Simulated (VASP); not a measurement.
# InPt3 (Pm-3m) in VASP: relaxation of cell and atoms with r2SCAN

Aim: the relaxation of cell and atoms of InPt3 with r2SCAN.

Everything below comes from runs of VASP 6.6.1. Logs are shortened: lines on timing, memory, paths and dates and some standing lists are left out, and cuts for length are marked.

## (1) The cell of the first run

Symmetry: Pm-3m, No. 221, cubic system. Conventional cell: a = 3.988 Å, b = 3.988 Å, c = 3.988 Å, α = 90.00°, β = 90.00°, γ = 90.00°. In (site symmetry m-3m) has 12 Pt at 2.82 Å within 3.7 Å. Within 3.7 Å of Pt (site symmetry 4/mmm) lie 4 In at 2.82 Å and 8 Pt at 2.82 Å.

## (2) Relaxation of cell and atoms, r2SCAN

Input file POSCAR:

```
InPt3
1.0
    3.9880000000      0.0000000000      0.0000000000
    0.0000000000      3.9880000000      0.0000000000
    0.0000000000      0.0000000000      3.9880000000
In Pt
1 3
Direct
    0.0000000000      0.0000000000      0.0000000000
    0.5000000000      0.5000000000      0.0000000000
    0.0000000000      0.5000000000      0.5000000000
    0.5000000000      0.0000000000      0.5000000000
```

Input file INCAR.step1:

```
SYSTEM = InPt3
ALGO = Normal
EDIFF = 1E-4
ENCUT = 600
GGA = PE
ISMEAR = 0
LASPH = .TRUE.
LCHARG = .FALSE.
LREAL = .FALSE.
LWAVE = .TRUE.
NELM = 80
PREC = Accurate
SIGMA = 0.1
```

Input file INCAR.step2:

```
SYSTEM = InPt3
ALGO = Normal
EDIFF = 1E-6
EDIFFG = -0.005
ENCUT = 600
IBRION = 2
ISIF = 3
ISMEAR = 0
ISTART = 1
LASPH = .TRUE.
LCHARG = .FALSE.
LMIXTAU = .TRUE.
LREAL = .FALSE.
LWAVE = .FALSE.
METAGGA = R2SCAN
NELM = 80
NSW = 100
PREC = Accurate
SIGMA = 0.1
```

Input file KPOINTS:

```
k-points
0
G
  10 10 10
  0 0 0
```

Potentials or basis: VASP PAW PBE potentials, release 64 (In_d, Pt).

The run is started by

```sh
> cat potpaw_PBE.64/In_d/POTCAR potpaw_PBE.64/Pt/POTCAR > POTCAR
> cp INCAR.step1 INCAR
> mpirun -np 1 vasp_std > vasp.out
> cp INCAR.step2 INCAR
> mpirun -np 1 vasp_std > vasp.out
```

OUTCAR:

```text
SYSTEM = InPt3
   EDIFF = 1E-6
   EDIFFG = -0.005
   ENCUT = 600
   IBRION = 2
   ISIF = 3
   ISMEAR = 0
   ISTART = 1
   LASPH = .TRUE.
   LREAL = .FALSE.
   METAGGA = R2SCAN
   NELM = 80
   NSW = 100
   PREC = Accurate

 ion  position               nearest neighbor table
   1  0.000  0.000  0.000-   2 2.82   3 2.82   4 2.82   3 2.82   4 2.82   2 2.82   3 2.82   3 2.82
                             2 2.82   4 2.82   4 2.82   2 2.82
   2  0.500  0.500  0.000-   1 2.82   3 2.82   4 2.82   3 2.82   4 2.82   1 2.82   4 2.82   4 2.82
                             1 2.82   3 2.82   3 2.82   1 2.82
   3  0.000  0.500  0.500-   1 2.82   2 2.82   4 2.82   1 2.82   2 2.82   1 2.82   4 2.82   1 2.82
                             2 2.82   4 2.82   2 2.82   4 2.82
   4  0.500  0.000  0.500-   1 2.82   2 2.82   3 2.82   1 2.82   2 2.82   2 2.82   3 2.82   2 2.82
                             1 2.82   3 2.82   1 2.82   3 2.82

  LATTYP: Found a simple cubic cell.
 ALAT       =     3.9880000000

  Lattice vectors:

 A1 = (   3.9880000000,   0.0000000000,   0.0000000000)
 A2 = (   0.0000000000,   3.9880000000,   0.0000000000)
 A3 = (   0.0000000000,   0.0000000000,   3.9880000000)

Analysis of symmetry for initial positions (statically):
=====================================================================
 Subroutine PRICEL returns:
 Original cell was already a primitive cell.

 Routine SETGRP: Setting up the symmetry group for a
 simple cubic supercell.

 Subroutine GETGRP returns: Found 48 space group operations
 (whereof 48 operations were pure point group operations)
 out of a pool of 48 trial point group operations.

The static configuration has the point symmetry O_h .

Analysis of symmetry for dynamics (positions and initial velocities):
=====================================================================
 Subroutine PRICEL returns:
 Original cell was already a primitive cell.

 Routine SETGRP: Setting up the symmetry group for a
 simple cubic supercell.

 Subroutine GETGRP returns: Found 48 space group operations
 (whereof 48 operations were pure point group operations)
 out of a pool of 48 trial point group operations.

The dynamic configuration has the point symmetry O_h .

 Subroutine INISYM returns: Found 48 space group operations
 (whereof 48 operations are pure point group operations),
 and found     1 'primitive' translations

----------------------------------------------------------------------------------------

                                     Primitive cell

  volume of cell :      63.4257

  direct lattice vectors                    reciprocal lattice vectors
     3.988000000  0.000000000  0.000000000     0.250752257  0.000000000  0.000000000
     0.000000000  3.988000000  0.000000000     0.000000000  0.250752257  0.000000000
     0.000000000  0.000000000  3.988000000     0.000000000  0.000000000  0.250752257

  length of vectors
     3.988000000  3.988000000  3.988000000     0.250752257  0.250752257  0.250752257

  position of ions in fractional coordinates (direct lattice)
     0.000000000  0.000000000  0.000000000
     0.500000000  0.500000000  0.000000000
     0.000000000  0.500000000  0.500000000
     0.500000000  0.000000000  0.500000000

  ion indices of the primitive-cell ions
   primitive index   ion index
                 1           1
                 2           2
                 3           3
                 4           4

----------------------------------------------------------------------------------------

 KPOINTS: k-points

Automatic generation of k-mesh.
 Grid dimensions read from file:
 generate k-points for:   10   10   10

 Generating k-lattice:

  Cartesian coordinates                     Fractional coordinates (reciprocal lattice)
     0.025075226  0.000000000  0.000000000     0.100000000  0.000000000  0.000000000
     0.000000000  0.025075226  0.000000000     0.000000000  0.100000000  0.000000000
     0.000000000  0.000000000  0.025075226     0.000000000  0.000000000  0.100000000

  Length of vectors
     0.025075226  0.025075226  0.025075226

  Shift w.r.t. Gamma in fractional coordinates (k-lattice)
     0.000000000  0.000000000  0.000000000

 Subroutine IBZKPT returns following result:
 ===========================================

 Found     56 irreducible k-points:

 Following reciprocal coordinates:
            Coordinates               Weight
  0.000000  0.000000  0.000000      1.000000
  0.100000  0.000000  0.000000      6.000000
  0.200000  0.000000  0.000000      6.000000
  0.300000  0.000000  0.000000      6.000000
  0.400000  0.000000  0.000000      6.000000
  0.500000  0.000000  0.000000      3.000000
[... 16 lines left out ...]
  0.200000  0.100000  0.100000     24.000000
  0.300000  0.100000  0.100000     24.000000
 [... further k-points ...]
   k-points           NKPTS =     56   k-points in BZ     NKDIM =     56   number of bands    NBANDS=     25
   number of dos      NEDOS =    301   number of ions     NIONS =      4
   total plane-waves  NPLWV =  32768
   dimension x,y,z NGX =    32 NGY =   32 NGZ =   32
   dimension x,y,z NGXF=    64 NGYF=   64 NGZF=   64
   ions per type =               1   3
   NGX,Y,Z   is equivalent  to a cutoff of  13.34, 13.34, 13.34 a.u.
   NGXF,Y,Z  is equivalent  to a cutoff of  26.68, 26.68, 26.68 a.u.
 SYSTEM =  InPt3
   PREC   = accura    normal or accurate (medium, high low for compatibility)
   ISTART =      1    job   : 0-new  1-cont  2-samecut
   ICHARG =      0    charge: 1-file 2-atom 10-const
   ISPIN  =      1    spin polarized calculation?
   LNONCOLLINEAR =      F non collinear calculations
   LSORBIT =      F    spin-orbit coupling
   LASPH  =      T    aspherical Exc in radial PAW
   ENCUT  =  600.0 eV  44.10 Ry    6.64 a.u.   7.97  7.97  7.97*2*pi/ulx,y,z
   NELM   =     80;   NELMIN=  2; NELMDL=  0     # of ELM steps
   EDIFF  = 0.1E-05   stopping-criterion for ELM
   LREAL  =      F    real-space projection
   EDIFFG = -.5E-02   stopping-criterion for IOM
   NSW    =    100    number of steps for IOM
   IBRION =      2    ionic relax: 0-MD 1-quasi-New 2-CG
   NFREE  =      1    steps in history (QN), initial steepest desc. (CG)
   ISIF   =      3    stress and relaxation
   ISYM   =      2    0-nonsym 1-usesym 2-fastsym
   POTIM  = 0.5000    time-step for ionic-motion
   TEBEG  =    0.0;   TEEND  =   0.0 temperature during run
   PSTRESS=    0.0 pullay stress
   NELECT =      43.0000    total number of electrons
   NUPDOWN=      -1.0000    fix difference up-down
   EMIN   =  10.00;   EMAX   =-10.00  energy-range for DOS
   EFERMI =   0.00;   METHOD = LEGACY
   ISMEAR =     0;   SIGMA  =   0.10  broadening in eV -4-tet -1-fermi 0-gaus
   EFERMI_NEDOS =   21; number of points for ismear=-14 and -15
   IALGO  =     38    algorithm
   IMIX   =      4    mixing-type and parameters
     AMIX     =   0.40;   BMIX     =  1.00
     AMIX_MAG =   1.60;   BMIX_MAG =  1.00
  volume/ion in A,a.u.               =      15.86       107.00
  Fermi-wavevector in a.u.,A,eV,Ry     =   1.438166  2.717741 28.141241  2.068323
  Thomas-Fermi vector in A             =   2.557163
   LORBIT       =      0    0 simple, 1 ext, 2 COOP (PROOUT), +10 PAW based schemes
   METAGGA = R2SCAN    functional components
   LHFCALC =     F    Hartree Fock is set to
   AEXX    =    0.0000 exact exchange contribution
   IVDW    =     0    specifies the selected vdW correction
   LEPSILON=     F    determine dielectric tensor
   LRPA    =     F    only Hartree local field effects (RPA)
 conjugate gradient relaxation of ions
 non-spin polarized calculation
 Gauss-broadening in eV      SIGMA  =   0.10
  energy-cutoff  :      600.00
  volume of cell :       63.43
 maximum number of plane-waves:      2176
 NGX is ok and might be reduce to    32
   NGX = 15   NGY = 15   NGZ = 15

--------------------------------------- Ionic step        1  -------------------------------------------

 number of electron      43.0000022 magnetization

 Free energy of the ion-electron system (eV)
  ---------------------------------------------------
  ext. energy  EPLUGINS =         0.00000000
  ---------------------------------------------------
  free energy    TOTEN  =      -178.77788073 eV

  energy without entropy =     -178.76516304  energy(sigma->0) =     -178.77152189

------------------------ aborting loop because EDIFF is reached ----------------------------------------

  FORCE on cell =-STRESS in cart. coord.  units (eV):
  Direction    XX          YY          ZZ          XY          YZ          ZX
  --------------------------------------------------------------------------------------
  -------------------------------------------------------------------------------------
  Total        2.1332023      2.1332023      2.1332023      0.0000000      0.0000000     -0.0000000
  in kB       53.8861531     53.8861531     53.8861531      0.0000000      0.0000000     -0.0000000
  external PRESSURE =      53.8861531 kB  Pullay stress =       0.0000000 kB
[... 23 lines left out ...]
  energy  without entropy=     -178.7651630439  energy(sigma->0) =     -178.77152189

--------------------------------------- Ionic step        2  -------------------------------------------

 number of electron      42.9999976 magnetization

 E-fermi :   9.6934     XC(G=0): -13.6779

 val. band max:        9.6900567339   @ k =   0.2000   0.2000   0.0000
 cond. band min:       9.6942163390   @ k =   0.4000   0.3000   0.3000
 fundamental gap:      0.0041596051
 Fermi energy:         9.6933604945

 k-point     1 :       0.0000    0.0000    0.0000
  band No.  band energies     occupation
      1      -5.1045      2.00000
      2      -5.1045      2.00000
      3      -5.0660      2.00000
      4      -5.0660      2.00000
      5      -5.0660      2.00000
      6      -0.4435      2.00000
[... 774 lines left out ...]
  energy  without entropy=     -178.7886181641  energy(sigma->0) =     -178.79530429

--------------------------------------- Ionic step        5  -------------------------------------------

 number of electron      43.0000027 magnetization

 Free energy of the ion-electron system (eV)
  ---------------------------------------------------
  ext. energy  EPLUGINS =         0.00000000
  ---------------------------------------------------
  free energy    TOTEN  =      -178.80199155 eV

  energy without entropy =     -178.78861834  energy(sigma->0) =     -178.79530494

 E-fermi :  10.5979     XC(G=0): -14.0401

 val. band max:       10.5947186317   @ k =   0.2000   0.2000   0.0000
 cond. band min:      10.6000019252   @ k =   0.3000   0.2000   0.1000
 fundamental gap:      0.0052832935
 Fermi energy:        10.5979127011

 k-point     1 :       0.0000    0.0000    0.0000
  band No.  band energies     occupation
      1      -4.3160      2.00000
      2      -4.3160      2.00000
      3      -4.2667      2.00000
      4      -4.2667      2.00000
      5      -4.2667      2.00000
      6      -0.0835      2.00000
[... 694 lines left out ...]
  FREE ENERGIE OF THE ION-ELECTRON SYSTEM (eV)
  ---------------------------------------------------
  free  energy   TOTEN  =      -178.8019915468 eV

  energy  without entropy=     -178.7886183364  energy(sigma->0) =     -178.79530494

 reached required accuracy - stopping structural energy minimisation
```

Wall time 5.1 min (1 thread of Intel Xeon 6975P-C (Granite Rapids), shared host); peak memory 0.27 GiB.

What came out:

```yaml
Free_energy: -178.8020 eV
Relaxed_volume: 16.22 Å³/atom
Relaxed_cell: a = 4.019 Å, b = 4.019 Å, c = 4.019 Å, α = 90.00°, β = 90.00°, γ = 90.00°
Space_group_after_relaxing_to_0.1_Å: Pm-3m (No. 221)
Energy_gained_by_relaxing: 6.0 meV/atom
Ionic_steps: 5
Pressure_after_relaxing: 0.0 GPa
Band_gap_on_the_k_mesh: zero (an odd number of electrons rules out a gap without spin polarisation)
```

Step by step:
| step | energy change (eV) | largest force (eV/Å) | pressure (GPa) | volume (Å³) |
| --- | --- | --- | --- | --- |
| 1 | 0.0000 | 0.0000 | 5.39 | 63.43 |
| 2 | 0.0946 | 0.0000 | -10.08 | 68.45 |
| 3 | -0.0241 | 0.0000 | -0.09 | 64.93 |
| 4 | -0.0241 | 0.0000 | 0.06 | 64.90 |
| 5 | -0.0241 | 0.0000 | 0.03 | 64.90 |

Final structure:
```
In Pt
1.0
     4.01857    0.00000    0.00000
     0.00000    4.01857    0.00000
     0.00000    0.00000    4.01857
In Pt
1 3
Direct
  0.00000 0.00000 0.00000
  0.50000 0.50000 0.00000
  0.00000 0.50000 0.50000
  0.50000 0.00000 0.50000
```

Levels at points of the mesh, in eV from the Fermi level:
```
           k point  band 18  band 19  band 20  band 21  band 22  band 23  band 24  band 25
(0.00, 0.00, 0.00)    -0.04     0.46     0.46     0.46     0.52     0.52     0.52     5.97
(0.50, 0.00, 0.00)    -2.05    -2.05    -1.96    -0.84     0.52     4.35     6.09     6.09
(0.50, 0.50, 0.00)    -2.43    -1.89    -1.68    -1.54    -0.52     1.54     1.54     7.61
(0.50, 0.50, 0.50)    -1.87    -1.61    -1.61    -0.11     0.06     0.06     0.06     3.38
```

Caveat: the PAW data sets were made with another functional, which shifts forces and pressure a little; spin-orbit coupling is left out, which moves the levels of the heavy elements. Zero-point motion and thermal expansion aren't in these numbers.
